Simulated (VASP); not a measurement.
# HRu4C in VASP: relaxation of the atoms with PBEsol

Aim: the relaxation of the atoms of HRu4C with PBEsol.

Program: VASP 6.6.1. These are calculated values, not measurements. Logs are shortened: lines on timing, memory, paths and dates and some standing lists are left out, and cuts for length are marked.

## 1. The cell of the first run

The cell holds a slab with vacuum, 6 atoms: a = 2.690 Å, b = 2.690 Å, c = 26.478 Å, α = 90.00°, β = 90.00°, γ = 120.00°.

## 2. Relaxation of the atoms, PBEsol

INCAR reads:

```
SYSTEM = HRu4C
ALGO     = Normal         ! electronic algorithm
DIPOL    = 0.5 0.5 0.507
EDIFF    = 1E-7           ! SCF threshold, eV
EDIFFG   = -0.03          ! ionic threshold
ENCUT    = 520            ! plane-wave cutoff, eV
GGA      = PS             ! functional
GGA_COMPAT= .FALSE.      
IBRION   = 2              ! ionic algorithm
IDIPOL   = 3            
ISIF     = 2              ! what is computed and relaxed
ISMEAR   = 0              ! smearing method
LASPH    = .TRUE.         ! aspherical terms in the spheres
LCHARG   = .FALSE.        ! write CHGCAR
LDIPOL   = .TRUE.       
LREAL    = .FALSE.        ! projectors in reciprocal space
LWAVE    = .FALSE.        ! write WAVECAR
NELM     = 120            ! most SCF steps
NELMDL   = -8           
NELMIN   = 4            
NSW      = 90             ! ionic steps
PREC     = Accurate       ! precision mode
SIGMA    = 0.1            ! smearing width, eV
```

KPOINTS reads:

```
k-points
0
G
  12 12 1
  0 0 0
```

POSCAR reads:

```
HRu4C
1.0
    2.6895239995      0.0000000000      0.0000000000
   -1.3447619997      2.3291961076      0.0000000000
    0.0000000000      0.0000000000     26.4778814273
Ru C H
4 1 1
Selective dynamics
Direct
    0.6666666667      0.3333333333      0.3210226627  F F F
    0.3333333333      0.6666666667      0.4013146031  F F F
    0.6666666667      0.3333333333      0.4812772921  T T T
    0.3333333333      0.6666666667      0.5588865813  T T T
    0.0000000000      0.0000000000      0.6193143766  T T T
    0.0000000000      0.0000000000      0.6608584859  T T T
```

Potentials or basis: VASP PAW PBE potentials, release 64 (Ru_pv, C, H).

On the command line:

```bash
$ cat potpaw_PBE.64/Ru_pv/POTCAR potpaw_PBE.64/C/POTCAR potpaw_PBE.64/H/POTCAR > POTCAR
$ mpirun -np 1 vasp_std > vasp.out
```

OUTCAR:

```text
SYSTEM = HRu4C
   EDIFF = 1E-7
   EDIFFG = -0.03
   ENCUT = 520
   GGA = PS
   IBRION = 2
   ISIF = 2
   ISMEAR = 0
   LASPH = .TRUE.
   LREAL = .FALSE.
   NELM = 120
   NELMDL = -8
   NELMIN = 4
   NSW = 90
   PREC = Accurate

 ion  position               nearest neighbor table
   1  0.667  0.333  0.321-   2 2.63   2 2.63   2 2.63
   2  0.333  0.667  0.401-   3 2.63   3 2.63   3 2.63   1 2.63   1 2.63   1 2.63
   3  0.667  0.333  0.481-   4 2.58   4 2.58   4 2.58   2 2.63   2 2.63   2 2.63
   4  0.333  0.667  0.559-   5 2.23   5 2.23   5 2.23   3 2.58   3 2.58   3 2.58
   5  0.000  0.000  0.619-   6 1.10   4 2.23   4 2.23   4 2.23
   6  0.000  0.000  0.661-   5 1.10

  LATTYP: Found a hexagonal cell.
 ALAT       =     2.6895239995
 C/A-ratio  =     9.8448206568

  Lattice vectors:

 A1 = (   2.6895239995,   0.0000000000,   0.0000000000)
 A2 = (  -1.3447619997,   2.3291961076,   0.0000000000)
 A3 = (   0.0000000000,   0.0000000000,  26.4778814273)

Analysis of symmetry for initial positions (statically):
=====================================================================
 Subroutine PRICEL returns:
 Original cell was already a primitive cell.

 Routine SETGRP: Setting up the symmetry group for a
 hexagonal supercell.

 Subroutine GETGRP returns: Found  6 space group operations
 (whereof  6 operations were pure point group operations)
 out of a pool of 24 trial point group operations.

The static configuration has the point symmetry C_3v.

Analysis of symmetry for dynamics (positions and initial velocities):
=====================================================================
 Subroutine PRICEL returns:
 Original cell was already a primitive cell.

 Routine SETGRP: Setting up the symmetry group for a
 hexagonal supercell.

 Subroutine GETGRP returns: Found  6 space group operations
 (whereof  6 operations were pure point group operations)
 out of a pool of 24 trial point group operations.

The dynamic configuration has the point symmetry C_3v.

Analysis of constrained symmetry for selective dynamics:
=====================================================================
 Subroutine PRICEL returns:
 Original cell was already a primitive cell.

 Routine SETGRP: Setting up the symmetry group for a
 hexagonal supercell.
[... 148 lines left out ...]

 number of electron      61.0000019 magnetization

 Free energy of the ion-electron system (eV)
  ---------------------------------------------------
  ext. energy  EPLUGINS =         0.00000000
  ---------------------------------------------------
  free energy    TOTEN  =       -50.13433624 eV

  energy without entropy =      -50.11042594  energy(sigma->0) =      -50.12238109

------------------------ aborting loop because EDIFF is reached ----------------------------------------

  FORCE on cell =-STRESS in cart. coord.  units (eV):
  Direction    XX          YY          ZZ          XY          YZ          ZX
  --------------------------------------------------------------------------------------
  -------------------------------------------------------------------------------------
  Total       -1.7060204     -1.7060204     -5.6165422     -0.0000000      0.0000000      0.0000000
  in kB      -16.4789712    -16.4789712    -54.2518929     -0.0000000      0.0000000      0.0000000
  external PRESSURE =     -29.0699451 kB  Pullay stress =       0.0000000 kB
[... 61 lines left out ...]
  FREE ENERGIE OF THE ION-ELECTRON SYSTEM (eV)
  ---------------------------------------------------
  free  energy   TOTEN  =       -50.4096913819 eV

  energy  without entropy=      -50.3950484813  energy(sigma->0) =      -50.40236993

 dipolmoment           0.000000      0.000000      0.006963 electrons x Angstroem

--------------------------------------- Ionic step        3  -------------------------------------------

 number of electron      61.0000015 magnetization

------------------------ aborting loop because EDIFF is reached ----------------------------------------
[... 29 lines left out ...]
  FREE ENERGIE OF THE ION-ELECTRON SYSTEM (eV)
  ---------------------------------------------------
  free  energy   TOTEN  =       -51.1933975629 eV

  energy  without entropy=      -51.1787752463  energy(sigma->0) =      -51.18608640

[... ionic steps 4 to 10 ...]

--------------------------------------- Ionic step       11  -------------------------------------------

 number of electron      61.0000009 magnetization

------------------------ aborting loop because EDIFF is reached ----------------------------------------
[... 75 lines left out ...]
--------------------------------------- Ionic step       13  -------------------------------------------

 number of electron      61.0000009 magnetization

 dipolmoment           0.000000      0.000000     -0.064567 electrons x Angstroem

 Free energy of the ion-electron system (eV)
  ---------------------------------------------------
  ext. energy  EPLUGINS =         0.00000000
  ---------------------------------------------------
  free energy    TOTEN  =       -51.40454453 eV

  energy without entropy =      -51.38999362  energy(sigma->0) =      -51.39726907

 E-fermi :   2.0000     XC(G=0):  -6.0271

 val. band max:        1.9965572990   @ k =   0.2500   0.1667   0.0000
 cond. band min:       2.0812527683   @ k =   0.1667   0.0833   0.0000
 fundamental gap:      0.0846954692
 Fermi energy:         2.0000227223

 k-point     1 :       0.0000    0.0000    0.0000
  band No.  band energies     occupation
      1     -41.7076      2.00000
      2     -41.3181      2.00000
      3     -40.9685      2.00000
      4     -40.9685      2.00000
      5     -40.9345      2.00000
      6     -40.9263      2.00000
[... 730 lines left out ...]
     35       4.1972      0.00000
     36       6.3014      0.00000

------------------------ aborting loop because EDIFF is reached ----------------------------------------

 vacuum level on the upper side and lower side of the slab       (xc-potential included)        -0.979         0.844

  FORCE on cell =-STRESS in cart. coord.  units (eV):
  Direction    XX          YY          ZZ          XY          YZ          ZX
  --------------------------------------------------------------------------------------
  -------------------------------------------------------------------------------------
  Total       -1.0974821     -1.0974821     -2.1085162     -0.0000000      0.0000000      0.0000000
  in kB      -10.6009144    -10.6009144    -20.3668006     -0.0000000      0.0000000      0.0000000
  external PRESSURE =     -13.8562098 kB  Pullay stress =       0.0000000 kB
[... 21 lines left out ...]
  FREE ENERGIE OF THE ION-ELECTRON SYSTEM (eV)
  ---------------------------------------------------
  free  energy   TOTEN  =       -51.4045445319 eV

  energy  without entropy=      -51.3899936173  energy(sigma->0) =      -51.39726907

 reached required accuracy - stopping structural energy minimisation

 vacuum level on the upper side and lower side of the slab         5.251         7.109
```

OSZICAR:

```text
N       E                     dE             d eps       ncg     rms          rms(c)
DAV:   1     0.589612999040E+03    0.58961E+03   -0.37736E+04  1784   0.157E+03
[... 252 lines left out ...]
DAV:   2    -0.514045837924E+02   -0.56497E-04   -0.46811E-04  1612   0.161E-01    0.412E-02
DAV:   3    -0.514045931416E+02   -0.93492E-05   -0.97113E-04  1808   0.202E-01    0.570E-02
DAV:   4    -0.514045610262E+02    0.32115E-04   -0.22147E-04  1716   0.101E-01    0.274E-02
DAV:   5    -0.514045458222E+02    0.15204E-04   -0.64341E-05  1800   0.821E-02    0.109E-02
DAV:   6    -0.514045453106E+02    0.51168E-06   -0.16904E-05  1636   0.337E-02    0.830E-03
DAV:   7    -0.514045444828E+02    0.82773E-06   -0.33842E-06  1484   0.183E-02    0.159E-03
DAV:   8    -0.514045445319E+02   -0.49046E-07   -0.27707E-07  1244   0.351E-03
  13 F= -.51404545E+02 E0= -.51397269E+02  d E =-.153450E-04
```

CONTCAR:

```text
HRu4C
   1.00000000000000
     2.6895239995000000    0.0000000000000000    0.0000000000000000
    -1.3447619997000000    2.3291961076000001    0.0000000000000000
     0.0000000000000000    0.0000000000000000   26.4778814273000016
  Ru              C               H
     4     1     1
Selective dynamics
Direct
     0.6666666667000030    0.3333333332999970    0.3210226627000026   F   F   F
     0.3333333332999970    0.6666666667000030    0.4013146030999977   F   F   F
     0.6666666667000030    0.3333333332999970    0.4798683889637750   T   T   T
     0.3333333332999970    0.6666666667000030    0.5682193866691946   T   T   T
     0.0000000000000000    0.0000000000000000    0.6157623447706001   T   T   T
     0.0000000000000000    0.0000000000000000    0.6573851853374115   T   T   T

  0.00000000E+00  0.00000000E+00  0.00000000E+00
  0.00000000E+00  0.00000000E+00  0.00000000E+00
  0.00000000E+00  0.00000000E+00  0.00000000E+00
  0.00000000E+00  0.00000000E+00  0.00000000E+00
  0.00000000E+00  0.00000000E+00  0.00000000E+00
  0.00000000E+00  0.00000000E+00  0.00000000E+00
```

It took 17 min on 1 thread of AMD EPYC 9R45 (Zen 5), shared host; peak memory 0.3 GiB.

Results:

* Free energy: -51.4045 eV
* Energy gained by relaxing: 211.7 meV/atom
* Ionic steps: 13
* Band gap on the k mesh: zero (an odd number of electrons rules out a gap without spin polarisation)

The path:
| step | energy change (eV) | largest force on free atoms (eV/Å) | pressure (GPa) |
| --- | --- | --- | --- |
| 1 | 0.0000 | 6.5094 | -2.91 |
| 2 | -0.2754 | 8.7886 | 1.61 |
| 3 | -1.0591 | 2.7006 | -2.42 |
| 4 | -1.2152 | 1.3914 | -0.38 |
| 5 | -1.2608 | 0.4745 | -1.16 |
| 6 | -1.2564 | 1.2005 | -1.59 |
| 7 | -1.2667 | 0.3169 | -1.36 |
| 8 | -1.2700 | 0.0954 | -1.44 |
| 9 | -1.2700 | 0.1026 | -1.44 |
| 10 | -1.2702 | 0.0551 | -1.39 |
| 11 | -1.2702 | 0.0387 | -1.40 |
| 12 | -1.2702 | 0.0505 | -1.37 |
| 13 | -1.2702 | 0.0080 | -1.39 |

Final structure:
```xyz
6
Lattice="2.6895 0.0000 0.0000 -1.3448 2.3292 0.0000 0.0000 0.0000 26.4779" Properties=species:S:1:pos:R:3 pbc="T T T"
Ru    1.3448    0.7764    8.5000
Ru    0.0000    1.5528   10.6260
Ru    1.3448    0.7764   12.7059
Ru    0.0000    1.5528   15.0452
C     0.0000    0.0000   16.3041
H     0.0000    0.0000   17.4062
```

Levels at points of the mesh, in eV from the Fermi level:
```
           k point  band 28  band 29  band 30  band 31  band 32  band 33
(0.00, 0.00, 0.00)    -2.08    -1.40    -1.09    -1.09    -0.62    -0.62
(0.50, 0.00, 0.00)    -0.53     0.98     0.99     1.17     1.35     1.59
```

Caveat: the PAW data sets were made with another functional, which shifts forces and pressure a little.

The gap in the log of VASP goes by the Fermi energy; the results here count the filled bands.